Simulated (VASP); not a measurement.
# TiOs (Pm-3m) in VASP: a series of runs

The runs below take TiOs through electric field gradients, with PBEsol.

Everything below comes from runs of VASP 6.6.1. Logs are shortened: lines on timing, memory, paths and dates and some standing lists are left out, and cuts for length are marked.

**1. The cell of the first run**

The structure is cubic, space group Pm-3m (No. 221). Conventional cell: a = 3.017 Å, b = 3.017 Å, c = 3.017 Å, α = 90.00°, β = 90.00°, γ = 90.00°. Ti (site symmetry m-3m) has 8 Os at 2.61 Å and 6 Ti at 3.02 Å within 3.4 Å. Within 3.4 Å of Os (site symmetry m-3m) lie 8 Ti at 2.61 Å and 6 Os at 3.02 Å.

**2. Electric field gradients, PBEsol (volume scaled by 0.94)**

INCAR

```
PREC = Accurate
ENCUT = 520
EDIFF = 1E-8
ISMEAR = -1
SIGMA = 0.03
LREAL = F
LASPH = T
NELM = 60
ALGO = Normal
ISIF = 2
LWAVE = F
LCHARG = F
GGA = PS
LEFG = T
NBANDS = 17
```

KPOINTS

```
regular mesh
0
Gamma
  13 13 13
```

POSCAR

```
TiOs
1.0
    3.0171252148      0.0000000000      0.0000000000
    0.0000000000      3.0171252148      0.0000000000
    0.0000000000      0.0000000000      3.0171252148
Ti Os
1 1
Direct
    0.5000000000      0.5000000000      0.5000000000
    0.0000000000      0.0000000000      0.0000000000
```

Potentials or basis: VASP PAW PBE potentials, release 64 (Ti_sv, Os).

Started as:

```console
$ cat potpaw_PBE.64/Ti_sv/POTCAR potpaw_PBE.64/Os/POTCAR > POTCAR
$ mpirun -np 1 vasp_std > vasp.out
```

OUTCAR:

```text
PREC = Accurate
   ENCUT = 520
   EDIFF = 1E-8
   ISMEAR = -1
   LREAL = F
   LASPH = T
   NELM = 60
   ISIF = 2
   GGA = PS

 ion  position               nearest neighbor table
   1  0.500  0.500  0.500-   2 2.61   2 2.61   2 2.61   2 2.61   2 2.61   2 2.61   2 2.61   2 2.61

   2  0.000  0.000  0.000-   1 2.61   1 2.61   1 2.61   1 2.61   1 2.61   1 2.61   1 2.61   1 2.61

  LATTYP: Found a simple cubic cell.
 ALAT       =     3.0171252148

  Lattice vectors:

 A1 = (   3.0171252148,   0.0000000000,   0.0000000000)
 A2 = (   0.0000000000,   3.0171252148,   0.0000000000)
 A3 = (   0.0000000000,   0.0000000000,   3.0171252148)

Analysis of symmetry for initial positions (statically):
=====================================================================
 Subroutine PRICEL returns:
 Original cell was already a primitive cell.

 Routine SETGRP: Setting up the symmetry group for a
 simple cubic supercell.

 Subroutine GETGRP returns: Found 48 space group operations
 (whereof 48 operations were pure point group operations)
 out of a pool of 48 trial point group operations.

The static configuration has the point symmetry O_h .

Analysis of symmetry for dynamics (positions and initial velocities):
=====================================================================
 Subroutine PRICEL returns:
 Original cell was already a primitive cell.

 Routine SETGRP: Setting up the symmetry group for a
 simple cubic supercell.

 Subroutine GETGRP returns: Found 48 space group operations
 (whereof 48 operations were pure point group operations)
 out of a pool of 48 trial point group operations.

The dynamic configuration has the point symmetry O_h .

 Subroutine INISYM returns: Found 48 space group operations
 (whereof 48 operations are pure point group operations),
 and found     1 'primitive' translations

----------------------------------------------------------------------------------------

                                     Primitive cell

  volume of cell :      27.4650

  direct lattice vectors                    reciprocal lattice vectors
     3.017125215  0.000000000  0.000000000     0.331441332  0.000000000  0.000000000
     0.000000000  3.017125215  0.000000000     0.000000000  0.331441332  0.000000000
     0.000000000  0.000000000  3.017125215     0.000000000  0.000000000  0.331441332

  length of vectors
     3.017125215  3.017125215  3.017125215     0.331441332  0.331441332  0.331441332

  position of ions in fractional coordinates (direct lattice)
     0.500000000  0.500000000  0.500000000
     0.000000000  0.000000000  0.000000000

  ion indices of the primitive-cell ions
   primitive index   ion index
                 1           1
                 2           2

----------------------------------------------------------------------------------------

 KPOINTS: regular mesh

Automatic generation of k-mesh.
 Grid dimensions read from file:
 generate k-points for:   13   13   13

 Generating k-lattice:

  Cartesian coordinates                     Fractional coordinates (reciprocal lattice)
     0.025495487  0.000000000  0.000000000     0.076923077  0.000000000  0.000000000
     0.000000000  0.025495487  0.000000000     0.000000000  0.076923077  0.000000000
     0.000000000  0.000000000  0.025495487     0.000000000  0.000000000  0.076923077

  Length of vectors
     0.025495487  0.025495487  0.025495487

  Shift w.r.t. Gamma in fractional coordinates (k-lattice)
     0.000000000  0.000000000  0.000000000

 Subroutine IBZKPT returns following result:
 ===========================================

 Found     84 irreducible k-points:

 Following reciprocal coordinates:
            Coordinates               Weight
  0.000000  0.000000  0.000000      1.000000
  0.076923  0.000000  0.000000      6.000000
  0.153846  0.000000  0.000000      6.000000
  0.230769  0.000000  0.000000      6.000000
  0.307692  0.000000  0.000000      6.000000
  0.384615  0.000000  0.000000      6.000000
[... 16 lines left out ...]
  0.307692  0.307692  0.000000     12.000000
  0.384615  0.307692  0.000000     24.000000
 [... further k-points ...]
   k-points           NKPTS =     84   k-points in BZ     NKDIM =     84   number of bands    NBANDS=     17
   number of dos      NEDOS =    301   number of ions     NIONS =      2
   total plane-waves  NPLWV =  13824
   dimension x,y,z NGX =    24 NGY =   24 NGZ =   24
   dimension x,y,z NGXF=    48 NGYF=   48 NGZF=   48
   ions per type =               1   1
   NGX,Y,Z   is equivalent  to a cutoff of  13.22, 13.22, 13.22 a.u.
   NGXF,Y,Z  is equivalent  to a cutoff of  26.45, 26.45, 26.45 a.u.
 SYSTEM =  unknown system
   PREC   = accura    normal or accurate (medium, high low for compatibility)
   ISTART =      0    job   : 0-new  1-cont  2-samecut
   ICHARG =      2    charge: 1-file 2-atom 10-const
   ISPIN  =      1    spin polarized calculation?
   LNONCOLLINEAR =      F non collinear calculations
   LSORBIT =      F    spin-orbit coupling
   LASPH  =      T    aspherical Exc in radial PAW
   ENCUT  =  520.0 eV  38.22 Ry    6.18 a.u.   5.61  5.61  5.61*2*pi/ulx,y,z
   NELM   =     60;   NELMIN=  2; NELMDL= -5     # of ELM steps
   EDIFF  = 0.1E-07   stopping-criterion for ELM
   LREAL  =      F    real-space projection
   EDIFFG = 0.1E-06   stopping-criterion for IOM
   NSW    =      0    number of steps for IOM
   IBRION =     -1    ionic relax: 0-MD 1-quasi-New 2-CG
   NFREE  =      0    steps in history (QN), initial steepest desc. (CG)
   ISIF   =      2    stress and relaxation
   ISYM   =      2    0-nonsym 1-usesym 2-fastsym
   POTIM  = 0.5000    time-step for ionic-motion
   TEBEG  =    0.0;   TEEND  =   0.0 temperature during run
   PSTRESS=    0.0 pullay stress
   NELECT =      20.0000    total number of electrons
   NUPDOWN=      -1.0000    fix difference up-down
   EMIN   =  10.00;   EMAX   =-10.00  energy-range for DOS
   EFERMI =   0.00;   METHOD = LEGACY
   ISMEAR =    -1;   SIGMA  =   0.03  broadening in eV -4-tet -1-fermi 0-gaus
   EFERMI_NEDOS =   21; number of points for ismear=-14 and -15
   IALGO  =     38    algorithm
   IMIX   =      4    mixing-type and parameters
     AMIX     =   0.40;   BMIX     =  1.00
     AMIX_MAG =   1.60;   BMIX_MAG =  1.00
  volume/ion in A,a.u.               =      13.73        92.67
  Fermi-wavevector in a.u.,A,eV,Ry     =   1.472849  2.783281 29.514895  2.169284
  Thomas-Fermi vector in A             =   2.587814
   LORBIT       =      0    0 simple, 1 ext, 2 COOP (PROOUT), +10 PAW based schemes
   GGA     = PS    functional components
   LHFCALC =     F    Hartree Fock is set to
   AEXX    =    0.0000 exact exchange contribution
   IVDW    =     0    specifies the selected vdW correction
   LEPSILON=     F    determine dielectric tensor
   LRPA    =     F    only Hartree local field effects (RPA)
 non-spin polarized calculation
  energy-cutoff  :      520.00
  volume of cell :       27.47
 maximum number of plane-waves:       752
 NGX is ok and might be reduce to    24
   NGX = 11   NGY = 11   NGZ = 11

 number of electron      19.9999999 magnetization

 Free energy of the ion-electron system (eV)
  ---------------------------------------------------
  ext. energy  EPLUGINS =         0.00000000
  ---------------------------------------------------
  free energy    TOTEN  =       -21.97549728 eV

  energy without entropy =      -21.97429560  energy(sigma->0) =      -21.97489644

 E-fermi :  10.1231     XC(G=0): -13.5668

 val. band max:       10.0966887861   @ k =   0.3846   0.0769   0.0769
 cond. band min:      10.1994007055   @ k =   0.3077   0.0000   0.0000
 fundamental gap:      0.1027119194
 Fermi energy:        10.1230766398

 k-point     1 :       0.0000    0.0000    0.0000
  band No.  band energies     occupation
      1     -46.5477      2.00000
      2     -22.7837      2.00000
      3     -22.7837      2.00000
      4     -22.7837      2.00000
      5       1.2233      2.00000
      6       4.3219      2.00000
[... 9 lines left out ...]
     16      19.5614      0.00000
     17      19.5614      0.00000

 k-point     2 :       0.0769    0.0000    0.0000
  band No.  band energies     occupation
      1     -46.5457      2.00000
      2     -22.8022      2.00000
      3     -22.7834      2.00000
      4     -22.7834      2.00000
      5       1.3622      2.00000
      6       4.3877      2.00000
[... 9 lines left out ...]
     16      19.0866      0.00000
     17      20.0328      0.00000

 k-point     3 :       0.1538    0.0000    0.0000
  band No.  band energies     occupation
      1     -46.5399      2.00000
      2     -22.8532      2.00000
      3     -22.7827      2.00000
      4     -22.7827      2.00000
      5       1.7636      2.00000
      6       4.5815      2.00000
[... 9 lines left out ...]
     16      17.9359      0.00000
     17      21.2029      0.00000

 k-point     4 :       0.2308    0.0000    0.0000
  band No.  band energies     occupation
      1     -46.5318      2.00000
      2     -22.9244      2.00000
      3     -22.7817      2.00000
      4     -22.7817      2.00000
      5       2.3795      2.00000
      6       4.8907      2.00000
[... 9 lines left out ...]
     16      16.5513      0.00000
     17      22.7290      0.00000

 k-point     5 :       0.3077    0.0000    0.0000
  band No.  band energies     occupation
      1     -46.5231      2.00000
      2     -22.9993      2.00000
      3     -22.7806      2.00000
      4     -22.7806      2.00000
      5       3.1205      2.00000
      6       5.2876      2.00000
[... 9 lines left out ...]
     16      15.2642      0.00000
     17      24.4029      0.00000

 k-point     6 :       0.3846    0.0000    0.0000
  band No.  band energies     occupation
      1     -46.5160      2.00000
      2     -23.0607      2.00000
      3     -22.7797      2.00000
      4     -22.7797      2.00000
      5       3.8372      2.00000
      6       5.7100      2.00000
[... 9 lines left out ...]
     16      14.3873      0.00000
     17      26.0441      0.00000
[... 281 lines left out ...]
 k-point    21 :       0.3846    0.2308    0.0000
  band No.  band energies     occupation
      1     -46.5058      2.00000
      2     -23.0310      2.00000
      3     -22.8905      2.00000
      4     -22.7664      2.00000
      5       4.1790      2.00000
      6       5.4787      2.00000
[... 9 lines left out ...]
     16      15.1974      0.00000
     17      21.6327      0.00000

 k-point    22 :       0.4615    0.2308    0.0000
  band No.  band energies     occupation
      1     -46.5024      2.00000
      2     -23.0612      2.00000
      3     -22.8872      2.00000
      4     -22.7644      2.00000
      5       4.4479      2.00000
      6       5.4239      2.00000
[... 9 lines left out ...]
     16      14.1918      0.00000
     17      22.2020      0.00000

 k-point    23 :       0.3077    0.3077    0.0000
  band No.  band energies     occupation
      1     -46.5054      2.00000
      2     -22.9769      2.00000
      3     -22.9467      2.00000
      4     -22.7640      2.00000
      5       4.0147      2.00000
      6       5.3162      2.00000
[... 9 lines left out ...]
     16      16.2984      0.00000
     17      20.2521      0.00000

 k-point    24 :       0.3846    0.3077    0.0000
  band No.  band energies     occupation
      1     -46.5002      2.00000
      2     -23.0154      2.00000
      3     -22.9493      2.00000
      4     -22.7591      2.00000
      5       4.2070      2.00000
      6       5.1155      2.00000
[... 9 lines left out ...]
     16      15.2161      0.00000
     17      20.4821      0.00000

 [... further k-points ...]

------------------------ aborting loop because EDIFF is reached ----------------------------------------

  FORCE on cell =-STRESS in cart. coord.  units (eV):
  Direction    XX          YY          ZZ          XY          YZ          ZX
  --------------------------------------------------------------------------------------
  -------------------------------------------------------------------------------------
  Total        2.2299795      2.2299795      2.2299795      0.0000000     -0.0000000      0.0000000
  in kB      130.0862678    130.0862678    130.0862678      0.0000000     -0.0000000      0.0000000
  external PRESSURE =     130.0862678 kB  Pullay stress =       0.0000000 kB

 VOLUME and BASIS-vectors are now :
 -----------------------------------------------------------------------------
  energy-cutoff  :      520.00
  volume of cell :       27.47
      direct lattice vectors                 reciprocal lattice vectors
     3.017125215  0.000000000  0.000000000     0.331441332  0.000000000  0.000000000
     0.000000000  3.017125215  0.000000000     0.000000000  0.331441332  0.000000000
     0.000000000  0.000000000  3.017125215     0.000000000  0.000000000  0.331441332

 POSITION                                       TOTAL-FORCE (eV/Angst)
 -----------------------------------------------------------------------------------
      1.50856      1.50856      1.50856         0.000000      0.000000      0.000000
      0.00000      0.00000      0.00000         0.000000      0.000000      0.000000
 -----------------------------------------------------------------------------------
    total drift:                                0.000000      0.000000     -0.000000

  FREE ENERGIE OF THE ION-ELECTRON SYSTEM (eV)
  ---------------------------------------------------
  free  energy   TOTEN  =       -21.9754972830 eV

  energy  without entropy=      -21.9742955952  energy(sigma->0) =      -21.97489644

 Electric field gradients (V/A^2)
---------------------------------------------------------------------
 ion       V_xx      V_yy      V_zz      V_xy      V_xz      V_yz
---------------------------------------------------------------------
   1       0.000     0.000    -0.000    -0.000    -0.000    -0.000
   2       0.000     0.000     0.000     0.000    -0.000     0.000
---------------------------------------------------------------------

 Electric field gradients after diagonalization (V/A^2)
 (convention: |V_zz| > |V_xx| > |V_yy|)
----------------------------------------------------------------------
 ion       V_xx      V_yy      V_zz     asymmetry (V_yy - V_xx)/ V_zz
----------------------------------------------------------------------
   1       0.000     0.000    -0.000       0.562
   2       0.000     0.000     0.000      -0.018
----------------------------------------------------------------------

           NMR quadrupolar parameters

 Cq : quadrupolar parameter    Cq=e*Q*V_zz/h
 eta: asymmetry parameters     (V_yy - V_xx)/ V_zz
 Q  : nuclear electric quadrupole moment in mb (millibarn)
----------------------------------------------------------------------
 ion       Cq(MHz)       eta       Q (mb)
----------------------------------------------------------------------
   1      -0.000       0.562       1.000
   2       0.000      -0.018       1.000
----------------------------------------------------------------------
```

Wall time 16 s (1 thread of Intel Xeon 6975P-C (Granite Rapids), shared host); peak memory 0.17 GiB.

What came out:

```
Free energy            : -21.9755 eV
Pressure               : 13.0 GPa
Band gap on the k mesh : zero (band 10 reaches 10.75 eV, above the bottom of band 11 at 9.54 eV)
```

Levels at points of the mesh, in eV from the Fermi level:
| k point | band 6 | band 7 | band 8 | band 9 | band 10 | band 11 | band 12 | band 13 | band 14 | band 15 |
| --- | --- | --- | --- | --- | --- | --- | --- | --- | --- | --- |
| (0.00, 0.00, 0.00) | -5.80 | -5.80 | -1.47 | -1.47 | -1.47 | 1.94 | 1.94 | 3.98 | 3.98 | 3.98 |

Caveat: without QUAD_EFG the Cq values of the log hold for a quadrupole moment of 1 mb, not for the nuclei; the PAW data sets were made with another functional, which shifts forces and pressure a little; spin-orbit coupling is left out, which moves the levels of the heavy elements.

(Continued in part 2 of 2.)
